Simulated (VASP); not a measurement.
Here is a VASP 6.6.1 calculation.

Contents of run.py:

```python
from ase.calculators.vasp import Vasp
from ase.dft.bandgap import bandgap
from ase.io import read

atoms = read('MnSe.xyz')
atoms.set_initial_magnetic_moments([0.0, 4.0])
calc = Vasp(
    directory='calc',
    xc='lda',
    pp='LDA',
    setups='recommended',
    pp_version='54',
    prec='Accurate',
    encut=520,
    ediff=1e-06,
    ismear=0,
    sigma=0.05,
    lreal=False,
    lasph=True,
    nelm=100,
    algo='Normal',
    isif=2,
    lwave=False,
    lcharg=True,
    ispin=2,
    lorbit=11,
    lmaxmix=4,
    lelf=True,
    lvhar=True,
    kpts=[8, 8, 8],
    gamma=True,
    nbands=20,
)
atoms.calc = calc

print('energy (eV):', atoms.get_potential_energy())
print('free energy (eV):', atoms.get_potential_energy(force_consistent=True))
print('forces (eV/A):')
print(atoms.get_forces())
print('stress (eV/A^3, Voigt):', atoms.get_stress())
print('Fermi level (eV):', calc.get_fermi_level())
print('moment (muB):', atoms.get_magnetic_moment())
print('site moments (muB):', atoms.get_magnetic_moments())
gap, top, bottom = bandgap(calc)
print('band gap (eV):', gap, 'from (spin, k, band)', top, 'to', bottom)
```

Contents of MnSe.xyz:

```xyz
2
Lattice="0.0000000000 2.9100000000 2.9100000000 2.9100000000 0.0000000000 2.9100000000 2.9100000000 2.9100000000 0.0000000000" Properties=species:S:1:pos:R:3 pbc="T T T"
Se     4.3650000000      4.3650000000      4.3650000000
Mn     0.0000000000      0.0000000000      0.0000000000
```

Potentials or basis: VASP PAW LDA potentials, release 54 (Se, Mn_pv).

The run is started by

```sh
$ python run.py
```

Task: Estimate the site moments.

Result: Se +0.09; Mn +4.16 μB.

Task: Predict the net moment.

Result: 4.71 μB per cell.

Caveat: a cell with one magnetic atom can't hold antiferromagnetic order, which such compounds often take; semilocal functionals often make such compounds metallic where correlation or magnetic order opens a gap, which also shifts bond lengths.

Run time: the LDA single point behind this (2 atoms in its input) took 22 s on one MPI rank of Intel Xeon 6975P-C (Granite Rapids). The host was shared with other jobs, which can slow a run.
